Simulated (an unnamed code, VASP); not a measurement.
# Cross-check of GdCu2C2 between VASP and the unnamed code

One calculation is typed for both programs; each brings its own data sets. How far apart do they land? The two relaxations start from unlike cells of this crystal (the structure described is the unnamed code's start), so only their ends are compared.

Main program and level: unnamed code; plane waves, with VASP 6.6.1 beside it; PBE.

The structure was built from a prototype and need not be the compound's stable phase.

## 1. The structure

It takes space group I4/mmm (No. 139, tetragonal). Conventional cell: a = 3.811 Å, b = 3.811 Å, c = 9.131 Å, α = 90.00°, β = 90.00°, γ = 90.00°. Nearest to Gd lie 8 C at 2.88 Å and 8 Cu at 2.97 Å. Nearest to Cu lie 4 C at 2.29 Å and 4 Cu at 2.70 Å and 4 Gd at 2.97 Å. Nearest to C lie 1 C at 2.01 Å and 4 Cu at 2.29 Å and 4 Gd at 2.88 Å. As first built, before any earlier steps moved the atoms or strained the cell (in the runner's words): all Au replaced by Cu and Si replaced by C in the I4/mmm structure of GdSi2Au2. Farther neighbours are not listed.

## 2. The unnamed code: relaxation of cell and atoms, PBE

The unnamed code runs on its default PAW (the set named soft_2) files.

The relaxed volume is the usual yardstick between codes: in a stiff, nearly cubic crystal its relative difference is about their pressure difference at one cell divided by the bulk modulus.

Input file input.yaml:

```yaml
crystal:
  lattice:
    - [-1.90566043, 1.90566043, 4.56527613]
    - [1.90566043, -1.90566043, 4.56527613]
    - [1.90566043, 1.90566043, -4.56527613]
  atoms:
    - { symbol: Gd, position: [0.0, 0.0, 0.0], spin: 7.0 }
    - { symbol: Cu, position: [0.25, 0.75, 0.5], spin: 0.6 }
    - { symbol: Cu, position: [0.75, 0.25, 0.5], spin: 0.6 }
    - { symbol: C, position: [0.61, 0.61, 0.0] }
    - { symbol: C, position: [0.39, 0.39, 0.0] }
magnetization:
  spin_polarized: true
kpoints:
  mp_grid: { grid: [8, 8, 8] }
scf:
  occupations: { method: fermi_dirac, width: 0.05 }
hamiltonian:
  xc: pbe
  pseudopotentials: { kind: paw }
output:
  forces: true
  stress: true
relax:
  f_tol: 0.02
  max_steps: 50
  cell: {}
```

Command:

```sh
> dft run input.yaml --threads 2 --pin off --max-ram 5120MiB --backend cpu --events-out ev --progress --plain --runs-dir out
```

Numbers of over 12 decimals in the logs are rounded to 6 here.

What it wrote:

```text
Engine: dft, aarch64-unknown-linux-gnu
Pseudopotentials: kind: paw
Pseudopotential: Gd, paw, valence charge 18, recommended cutoff 420 eV (normal), Gd.paw
Pseudopotential: Cu, paw, valence charge 19, recommended cutoff 420 eV (normal), Cu.paw
Pseudopotential: C, paw, valence charge 4, recommended cutoff 420 eV (normal), C.paw
Functional definition: PBE
  parameter kappa = 0.804
  parameter beta = 0.066725
  exchange = pbe_x(kappa = kappa, mu = beta*pi^2/3)
  correlation = pbe_c(beta = beta)
Crystal: 5 atoms, lattice volume = 66.316 Å³
Basis set: ecut = 420 eV, 1291 PW (Γ), exchange–correlation on 72×72×72 points (8 copies of the dense FFT grid, shifted against one another)
Bands: 44, of which v1, the nominal top of the filled ones, is band 32 counted from 1 (31 counted from 0)
Symmetry: 16 space group operations
Space group: I4/mmm (ITA 139), of the structure as read, at distance tolerance 4.0e-5 Å
Magnetic group: BNS 139.531 (UNI 1191), of the structure as read, at distance tolerance 4.0e-5 Å
k-points: 59 of 512
Non-local potential: Gd, projectors of the file, l = 0: 3, l = 1: 2, l = 2: 2, l = 3: 3
Non-local potential: Cu, projectors of the file, l = 0: 3, l = 1: 2, l = 2: 3, l = 3: 1
Non-local potential: C, projectors of the file, l = 0: 2, l = 1: 2, l = 2: 1
PAW form: soft (Blöchl's): semilocal exchange-correlation on the pseudo side does not see the compensation charge
PAW one-centre angular grid: Gd, 590 points (default); XC on 64 Gauss nodes
PAW one-centre angular grid: Cu, 590 points (default); XC on 64 Gauss nodes
PAW one-centre angular grid: C, 110 points (default); XC on 64 Gauss nodes
Initial density: superposition of atomic densities (chi_scale 0.1, normalization cell, long waves kept (reshape's long-wave potential 0.01 eV rms))
Starting moments: Σ|m| = 8.2 μB on 3 of 5 sites
Initial wavefunctions: pseudopotential atomic-orbital guess
Functional: x = pbe(κ = 0.804, μ = 0.219515), c = pbe(β = 0.066725)
SCF iter   1: F=—  HF=-23095.900844 eV  |F-HF|=—  |Δ(HF+E_count)|=         —  Δρ=3.19e-1 (↑3.13e-1 ↓3.19e-1)  dr2=2.49e2  dr2_m=6.98e-2  M=7.470 μB ∫|m|=7.496 μB  β_m=0.30  ethr=3.10e-3  ⟨swp⟩=5.5  Hψ=16428  notcnv=0
Mixer restart at iter 1: flushing history
preconditioner: auto → Kerker (q_TF=auto, 2.712 Å⁻¹)  [metal: Δε(μ)=0.002 eV  Ē_g=8.540 eV  σ=0.050 eV  W_gap=0.01  n_scr=30 (ndim 8)  ℏωp=30.9 eV  f_vac=0.000  D(μ)=7.75/eV (n_scr^D=102)]
spin=Collinear: Kerker preconditioning applied to the charge; magnetization (m = ρ↑ − ρ↓) channel mixes plain (no charge-response kernel on spin).
SCF iter   2: F=—  HF=-23092.217477 eV  |F-HF|=—  |Δ(HF+E_count)|=    3.68e0  Δρ=1.44e-1 (↑1.40e-1 ↓1.44e-1)  dr2=2.51e1  dr2_m=1.11e-1  M=6.844 μB ∫|m|=7.037 μB  β_m=0.26  ethr=3.10e-3  ⟨swp⟩=4.0  Hψ=17980  notcnv=0  defer=100
SCF iter   3: F=—  HF=-23082.460788 eV  |F-HF|=—  |Δ(HF+E_count)|=    9.76e0  Δρ=4.78e-2 (↑4.39e-2 ↓4.78e-2)  dr2=2.14e0  dr2_m=8.63e-2  M=6.812 μB ∫|m|=7.071 μB  β_m=0.41  ethr=3.10e-3  ⟨swp⟩=3.0  Hψ=13853  notcnv=0  defer=212
SCF iter   4: F=—  HF=-23081.899993 eV  |F-HF|=—  |Δ(HF+E_count)|=   5.61e-1  Δρ=2.66e-2 (↑2.66e-2 ↓2.39e-2)  dr2=2.15e0  dr2_m=3.11e-2  M=6.781 μB ∫|m|=7.060 μB  β_m=0.58  ethr=3.10e-3  ⟨swp⟩=2.8  Hψ=11514  notcnv=0  defer=199
SCF iter   5: F=—  HF=-23081.892338 eV  |F-HF|=—  |Δ(HF+E_count)|=   7.66e-3  Δρ=2.06e-2 (↑2.06e-2 ↓2.05e-2)  dr2=6.28e-1  dr2_m=1.60e-2  M=6.792 μB ∫|m|=7.066 μB  β_m=0.79  ethr=3.10e-3  ⟨swp⟩=2.3  Hψ=9085  notcnv=0  defer=196
SCF iter   6: F=—  HF=-23082.002989 eV  |F-HF|=—  |Δ(HF+E_count)|=   1.11e-1  Δρ=1.53e-2 (↑1.18e-2 ↓1.53e-2)  dr2=4.77e-1  dr2_m=3.05e-3  M=6.865 μB ∫|m|=7.128 μB  β_m=0.63  ethr=9.81e-4  ⟨swp⟩=2.5  Hψ=8307  notcnv=0  defer=202
SCF iter   7: F=—  HF=-23081.967977 eV  |F-HF|=—  |Δ(HF+E_count)|=   3.50e-2  Δρ=7.50e-3 (↑5.35e-3 ↓7.50e-3)  dr2=1.38e-1  dr2_m=3.87e-3  M=6.884 μB ∫|m|=7.152 μB  β_m=0.61  ethr=7.45e-4  ⟨swp⟩=2.6  Hψ=9710  notcnv=0  defer=202
SCF iter   8: F=—  HF=-23081.956865 eV  |F-HF|=—  |Δ(HF+E_count)|=   1.11e-2  Δρ=5.21e-3 (↑3.78e-3 ↓5.21e-3)  dr2=8.63e-2  dr2_m=1.32e-3  M=6.887 μB ∫|m|=7.161 μB  β_m=0.80  ethr=2.16e-4  ⟨swp⟩=1.9  Hψ=6234  notcnv=0  defer=201
SCF iter   9: F=—  HF=-23081.942526 eV  |F-HF|=—  |Δ(HF+E_count)|=   1.43e-2  Δρ=3.58e-3 (↑3.26e-3 ↓3.58e-3)  dr2=2.91e-2  dr2_m=2.07e-4  M=6.871 μB ∫|m|=7.157 μB  β_m=0.81  ethr=1.35e-4  ⟨swp⟩=2.0  Hψ=6458  notcnv=0  defer=206
SCF iter  10: F=—  HF=-23081.939119 eV  |F-HF|=—  |Δ(HF+E_count)|=   3.41e-3  Δρ=1.24e-3 (↑1.24e-3 ↓1.19e-3)  dr2=3.22e-3  dr2_m=1.62e-6  M=6.870 μB ∫|m|=7.162 μB  β_m=0.90  ethr=4.54e-5  ⟨swp⟩=1.9  Hψ=6000  notcnv=0  defer=206
SCF iter  11: F=—  HF=-23081.938798 eV  |F-HF|=—  |Δ(HF+E_count)|=   3.21e-4  Δρ=3.05e-4 (↑2.89e-4 ↓3.05e-4)  dr2=1.68e-4  dr2_m=1.24e-7  M=6.868 μB ∫|m|=7.161 μB  β_m=0.95  ethr=5.02e-6  ⟨swp⟩=1.2  Hψ=5986  notcnv=0  defer=205
[...]
SCF iter   9: F=—  HF=-23083.168320 eV  |F-HF|=—  |Δ(HF+E_count)|=  1.75e-10  Δρ=2.21e-7 (↑1.47e-7 ↓2.21e-7)  dr2=8.34e-11  dr2_m=2.09e-12  M=6.894 μB ∫|m|=7.084 μB  β_m=0.97  ethr=1.00e-12  ⟨swp⟩=2.1  Hψ=6138  notcnv=0
SCF iter  10: F=-23083.168320 eV  HF=-23083.168320 eV  |F-HF|=0.00e0  |Δ(HF+E_count)|=  3.64e-12  Δρ=6.46e-8 (↑5.33e-8 ↓6.46e-8)  dr2=5.54e-12  dr2_m=1.76e-13  M=6.894 μB ∫|m|=7.084 μB  ethr=1.00e-12  ⟨swp⟩=3.1  Hψ=18040  notcnv=0
SCF 8 converged in 10 iterations: F = -23083.168320 eV  dr2 = 5.54e-12
relax step   8: F+E_penalty+E_count = -23083.16831997 eV  Δ(F+E_penalty+E_count) = +8.699e-3 eV  max|allowed force component| = 2.400e-3 eV/Å  Δτ_max = 0.0000 Å  P = -0.110 GPa  Ω = 57.279 Å³  stress off target by 1.13e-1 GPa  SCF on the basis re-selected at this cell (its energy is not comparable with the rows above)  (10 SCF iters)
[...]
relax step   9: F+E_penalty+E_count = -23083.16839018 eV  Δ(F+E_penalty+E_count) = -7.021e-5 eV  max|allowed force component| = 1.290e-4 eV/Å  Δτ_max = 0.0002 Å  P = -0.006 GPa  Ω = 57.240 Å³  energy of the carried Pulay correction = +5.669e-5 eV  (6 SCF iters, dr2 threshold 3.19e-8 eV, accepted)
[...]
relax step  10: F+E_penalty+E_count = -23083.16833124 eV  Δ(F+E_penalty+E_count) = +5.893e-5 eV  max|allowed force component| = 1.292e-4 eV/Å  Δτ_max = 0.0000 Å  P = -0.006 GPa  Ω = 57.240 Å³  stress off target by 1.01e-2 GPa  SCF on the basis re-selected at this cell (its energy is not comparable with the rows above)  (8 SCF iters)
basis re-selected at this cell: Δ(F+E_penalty+E_count) = +5.893e-5 eV, ΔP = -0.000 GPa vs the last step (what re-selecting the basis moved, of the pressure what is left beyond the Pulay correction that the steps carried, after the strain that the cell walked since its last selection, with what the two solves' SCF thresholds leave and, on support functions, any second-order correction that the steps lacked; it is no m [...]
SCF converged after 8 iterations
Magnetization: 6.8941 μB (35.4470 up, 28.5530 down)
Absolute magnetization: 7.0925 μB (∫|ρ↑−ρ↓|, with the PAW one-centre terms)
Spin contamination: 0.1092 ħ² per cell (⟨S²⟩ above its minimum at these occupations)
Per-site moments (μB) at R_I (Å): [(6.841485, 1.100228), (-0.00215949, 0.952337), (-0.00215949, 0.952337), (-0.022776, 0.619755), (-0.022776, 0.619755)]
Free energy (F): -23083.168331 eV
Harris-Foulkes:  -23083.168331 eV  (|F-HF|=7.28e-12)
Internal energy: -23083.157514 eV  (E = F + TS)
E sigma→0 (E₀):  -23083.162923 eV
Entropy (-TS):   -0.010817 eV (-2.163 meV/atom)
Fermi energy:    17.301994 eV
--- Per-component energies (eV) ---
  E_band       = -588.780855
  E_kinetic    = 1180.793589
  E_local      = -10951.236502  (includes V_loc(G=0)·N_el)
  E_nonlocal   = 1122.376200
  E_hartree    = 4843.176117
  E_xc         = -510.184140
  E_vxc        = -605.680000  (∫ρ·V_xc dr)
  E_paw        = -9973.409799  (= ΣΔE_a)
  E_vpaw       = -1021.386966  (= ΣTr[D̂ρ^β])
  E_aug_tail   = 0.000562  (compensation charges beyond the density's cutoff)
  E_ewald      = -8794.673540
  E_smearing   = -0.010817  (= −TS)
  E_closure    = -0.000000  (closes the sum)
  Σ components = -23083.168331   (vs F -23083.168331, Δ=0.00e0)
--- Forces (eV/Å), atoms counted from 1 ---
  atom   1  Gd     0.00000000     0.00000000     0.00000000
  atom   2  Cu     0.00000000     0.00000000     0.00000000
  atom   3  Cu    -0.00000000     0.00000000     0.00000000
  atom   4  C      0.00000000     0.00000000    -0.00012921
  atom   5  C     -0.00000000    -0.00000000     0.00012921
  max |Σ_I F_I| component: 2.78e-17 eV/Å
--- Stress (GPa, compression-positive) ---
       -0.010078      -0.000000      -0.000000
       -0.000000      -0.010078      -0.000000
        0.000000       0.000000       0.002270
  P = ⅓ Tr σ = -0.0060 GPa (-0.060 kbar)
--- Relaxed structure (8 steps of the walk, 8 accepted, 2 SCFs on fresh bases) ---
  F+E_penalty+E_count = -23083.16833124 eV   max|allowed force component| = 1.292e-4 eV/Å   (the final SCF, on the basis selected at the relaxed cell)
  cell:  # Å, volume = 57.2399 Å³
    - [-1.809659, 1.809659, 4.369639]
    - [1.809659, -1.809659, 4.369639]
    - [1.809659, 1.809659, -4.369639]
  atoms:
    - { symbol: Gd, position: [9.119571793227627e-19, 9.119571793227625e-19, 0] }
    - { symbol: Cu, position: [0.250000, 0.75, 0.5] }
    - { symbol: Cu, position: [0.75, 0.250000, 0.5] }
    - { symbol: C, position: [0.585959, 0.585959, 0] }
    - { symbol: C, position: [0.414041, 0.414041, 0] }
```

It took 2.1 min on 2 threads of Arm Neoverse V1, shared host.

[end of part 1 of 2]

[Lines on the potential files, build, host, timing and source positions are cut from VASP's logs without a mark.]

[Logs are printed without paths, hosts, clocks, repeated set-up lines and the standing remarks that a program may print on its own settings, such as how far it seeks lower states.]

[Hosts, paths, dates, database ids (printed as entryN), source tags and the programs' standing remarks are cut or masked in the printed files.]

[VASP runs that did not converge can be left out without a line of their own.]
